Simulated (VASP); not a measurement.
# MnIr (P4/mmm) in VASP: notebook, part 2 of 4

VASP 6.6.1. The steps go on from the part before.

### 3 Single point, PBEsol (volume scaled by 0.8)

Input file INCAR:

```
SYSTEM = MnIr
PREC     = Accurate       ! precision mode
ENCUT    = 520            ! plane-wave cutoff, eV
EDIFF    = 1E-6           ! SCF threshold, eV
ISMEAR   = -1             ! smearing method
SIGMA    = 0.03           ! smearing width, eV
LREAL    = .False.        ! projectors in reciprocal space
LASPH    = .True.         ! aspherical terms in the spheres
NELM     = 100            ! most SCF steps
ALGO     = Normal         ! electronic algorithm
ISIF     = 2              ! what is computed and relaxed
LWAVE    = .False.        ! write WAVECAR
LCHARG   = .True.         ! write CHGCAR
GGA      = PS             ! functional
LELF     = .True.         ! ELF
LVHAR    = .True.       
NBANDS   = 18             ! bands
```

Input file KPOINTS:

```
Automatic mesh
0
Gamma
  14 14 11
  0 0 0
```

Input file POSCAR:

```
MnIr
1.0
    2.5304982826      0.0000000000      0.0000000000
    0.0000000000      2.5304982826      0.0000000000
    0.0000000000      0.0000000000      3.3818616242
Mn Ir
1 1
Direct
    0.5000000000      0.5000000000      0.5000000000
    0.0000000000      0.0000000000      0.0000000000
```

Potentials or basis: VASP PAW PBE potentials, release 64 (Mn_pv, Ir).

On the command line:

```bash
cat potpaw_PBE.64/Mn_pv/POTCAR potpaw_PBE.64/Ir/POTCAR > POTCAR
mpirun -np 1 vasp_std > vasp.out
```

OUTCAR:

```text
SYSTEM = MnIr
   PREC = Accurate
   ENCUT = 520
   EDIFF = 1E-6
   ISMEAR = -1
   LREAL = .False.
   LASPH = .True.
   NELM = 100
   ISIF = 2
   GGA = PS

 ion  position               nearest neighbor table
   1  0.500  0.500  0.500-   2 2.46   2 2.46   2 2.46   2 2.46   2 2.46   2 2.46   2 2.46   2 2.46

   2  0.000  0.000  0.000-   1 2.46   1 2.46   1 2.46   1 2.46   1 2.46   1 2.46   1 2.46   1 2.46

  LATTYP: Found a simple tetragonal cell.
 ALAT       =     2.5304982826
 C/A-ratio  =     1.3364409877

  Lattice vectors:

 A1 = (   2.5304982826,   0.0000000000,   0.0000000000)
 A2 = (   0.0000000000,   2.5304982826,   0.0000000000)
 A3 = (   0.0000000000,   0.0000000000,   3.3818616242)

Analysis of symmetry for initial positions (statically):
=====================================================================
 Subroutine PRICEL returns:
 Original cell was already a primitive cell.

 Routine SETGRP: Setting up the symmetry group for a
 simple tetragonal supercell.

 Subroutine GETGRP returns: Found 16 space group operations
 (whereof 16 operations were pure point group operations)
 out of a pool of 16 trial point group operations.

The static configuration has the point symmetry D_4h.

Analysis of symmetry for dynamics (positions and initial velocities):
=====================================================================
 Subroutine PRICEL returns:
 Original cell was already a primitive cell.

 Routine SETGRP: Setting up the symmetry group for a
 simple tetragonal supercell.

 Subroutine GETGRP returns: Found 16 space group operations
 (whereof 16 operations were pure point group operations)
 out of a pool of 16 trial point group operations.

The dynamic configuration has the point symmetry D_4h.

 Subroutine INISYM returns: Found 16 space group operations
 (whereof 16 operations are pure point group operations),
 and found     1 'primitive' translations

[... 105 lines left out ...]
   NELECT =      22.0000    total number of electrons
   NUPDOWN=      -1.0000    fix difference up-down
   EMIN   =  10.00;   EMAX   =-10.00  energy-range for DOS
   EFERMI =   0.00;   METHOD = LEGACY
   ISMEAR =    -1;   SIGMA  =   0.03  broadening in eV -4-tet -1-fermi 0-gaus
   EFERMI_NEDOS =   21; number of points for ismear=-14 and -15
   IALGO  =     38    algorithm
   IMIX   =      4    mixing-type and parameters
     AMIX     =   0.40;   BMIX     =  1.00
     AMIX_MAG =   1.60;   BMIX_MAG =  1.00
  volume/ion in A,a.u.               =      10.83        73.07
  Fermi-wavevector in a.u.,A,eV,Ry     =   1.645734  3.109987 36.850587  2.708442
  Thomas-Fermi vector in A             =   2.735481
   LORBIT       =      0    0 simple, 1 ext, 2 COOP (PROOUT), +10 PAW based schemes
   GGA     = PS    functional components
   LHFCALC =     F    Hartree Fock is set to
   AEXX    =    0.0000 exact exchange contribution
   IVDW    =     0    specifies the selected vdW correction
   LEPSILON=     F    determine dielectric tensor
   LRPA    =     F    only Hartree local field effects (RPA)
 non-spin polarized calculation
  energy-cutoff  :      520.00
  volume of cell :       21.66
 maximum number of plane-waves:       601
 NGX is ok and might be reduce to    20
   NGX =  9   NGY =  9   NGZ = 13

 number of electron      22.0000008 magnetization

 Free energy of the ion-electron system (eV)
  ---------------------------------------------------
  ext. energy  EPLUGINS =         0.00000000
  ---------------------------------------------------
  free energy    TOTEN  =       -19.27815939 eV

  energy without entropy =      -19.27021167  energy(sigma->0) =      -19.27418553

 E-fermi :  12.5544     XC(G=0): -14.9824

 val. band max:       12.5521894324   @ k =   0.3571   0.2857   0.1818
 cond. band min:      12.5556425556   @ k =   0.0714   0.0000   0.4545
 fundamental gap:      0.0034531232
 Fermi energy:        12.5543536277

 k-point     1 :       0.0000    0.0000    0.0000
  band No.  band energies     occupation
      1     -35.5375      2.00000
      2     -35.2616      2.00000
      3     -35.2616      2.00000
      4       1.3851      2.00000
      5       4.5873      2.00000
      6       4.6648      2.00000
[... 481 lines left out ...]
      5       6.3452      2.00000
      6       6.7993      2.00000
[... 10 lines left out ...]
     17      26.0981      0.00000
     18      27.6665      0.00000

 [... further k-points ...]
[... 5 lines left out ...]
  --------------------------------------------------------------------------------------
  -------------------------------------------------------------------------------------
  Total        7.7508765      7.7508765      8.9901213      0.0000000      0.0000000      0.0000000
  in kB      573.4472498    573.4472498    665.1325593      0.0000000      0.0000000      0.0000000
  external PRESSURE =     604.0090196 kB  Pullay stress =       0.0000000 kB

 VOLUME and BASIS-vectors are now :
 -----------------------------------------------------------------------------
  energy-cutoff  :      520.00
  volume of cell :       21.66
      direct lattice vectors                 reciprocal lattice vectors
     2.530498283  0.000000000  0.000000000     0.395179087  0.000000000  0.000000000
     0.000000000  2.530498283  0.000000000     0.000000000  0.395179087  0.000000000
     0.000000000  0.000000000  3.381861624     0.000000000  0.000000000  0.295695126

 POSITION                                       TOTAL-FORCE (eV/Angst)
 -----------------------------------------------------------------------------------
      1.26525      1.26525      1.69093         0.000000      0.000000      0.000000
      0.00000      0.00000      0.00000         0.000000      0.000000      0.000000
 -----------------------------------------------------------------------------------
    total drift:                               -0.000000      0.000000      0.000000

  FREE ENERGIE OF THE ION-ELECTRON SYSTEM (eV)
  ---------------------------------------------------
  free  energy   TOTEN  =       -19.2781593928 eV

  energy  without entropy=      -19.2702116665  energy(sigma->0) =      -19.27418553
```

OSZICAR:

```text
N       E                     dE             d eps       ncg     rms          rms(c)
DAV:   1     0.197527269637E+03    0.19753E+03   -0.12448E+04  7960   0.153E+03
DAV:   2    -0.149940528511E+02   -0.21252E+03   -0.20378E+03  7794   0.402E+02
DAV:   3    -0.214410071525E+02   -0.64470E+01   -0.63880E+01  8544   0.836E+01
DAV:   4    -0.215100361281E+02   -0.69029E-01   -0.69009E-01  9038   0.802E+00
DAV:   5    -0.215114510050E+02   -0.14149E-02   -0.14148E-02  8762   0.121E+00    0.280E+01
DAV:   6    -0.221831612448E+02   -0.67171E+00   -0.29614E+01  8210   0.547E+01    0.198E+01
DAV:   7    -0.199625751245E+02    0.22206E+01   -0.30671E+01  8836   0.557E+01    0.989E+00
DAV:   8    -0.193090047425E+02    0.65357E+00   -0.20667E+00  8574   0.152E+01    0.136E+00
DAV:   9    -0.192822288653E+02    0.26776E-01   -0.10871E-01 10006   0.276E+00    0.396E-01
DAV:  10    -0.192793552820E+02    0.28736E-02   -0.75489E-03  8274   0.108E+00    0.249E-01
DAV:  11    -0.192781832222E+02    0.11721E-02   -0.17761E-03  9328   0.379E-01    0.110E-01
DAV:  12    -0.192781609102E+02    0.22312E-04   -0.21227E-04  8420   0.188E-01    0.130E-02
DAV:  13    -0.192781597593E+02    0.11509E-05   -0.87872E-06  8926   0.342E-02    0.815E-03
DAV:  14    -0.192781593928E+02    0.36655E-06   -0.67053E-07  4542   0.104E-02
   1 F= -.19278159E+02 E0= -.19274186E+02  d E =-.794773E-02
```

stdout:

```text
POSCAR found type information on POSCAR MnIr
 POSCAR found :  2 types and       2 ions
 scaLAPACK will be used
 -----------------------------------------------------------------------------
|                                                                             |
|                                                                             |
|     You enforced a specific xc type in the INCAR file but a different       |
|     I HOPE YOU KNOW WHAT YOU ARE DOING!                                     |
|                                                                             |
 -----------------------------------------------------------------------------

 LDA part: xc-table for (Slater+PW92), standard interpolation
 POSCAR, INCAR and KPOINTS ok, starting setup
 FFT: planning ... GRIDC
 FFT: planning ... GRID_SOFT
 FFT: planning ... GRID
 WAVECAR not read
 entering main loop
```

It took 67 s on 1 thread of Intel Xeon Platinum 8488C (Sapphire Rapids), shared host; peak memory 0.21 GiB.

What came out:

- Free energy: -19.2782 eV
- Pressure: 60.4 GPa
- Band gap on the k mesh: zero (band 11 reaches 15.02 eV, above the bottom of band 12 at 11.83 eV)

Stress tensor (GPa, compression positive):
```
57.34  0.00  0.00
 0.00 57.34  0.00
 0.00  0.00 66.51
```

Caveat: the PAW data sets were made with another functional, which shifts forces and pressure a little; spin-orbit coupling is left out, which moves the levels of the heavy elements. Spin polarisation is off, so any magnetic state and its effect on volume and gap are missing.

(Continued in part 3 of 4.)
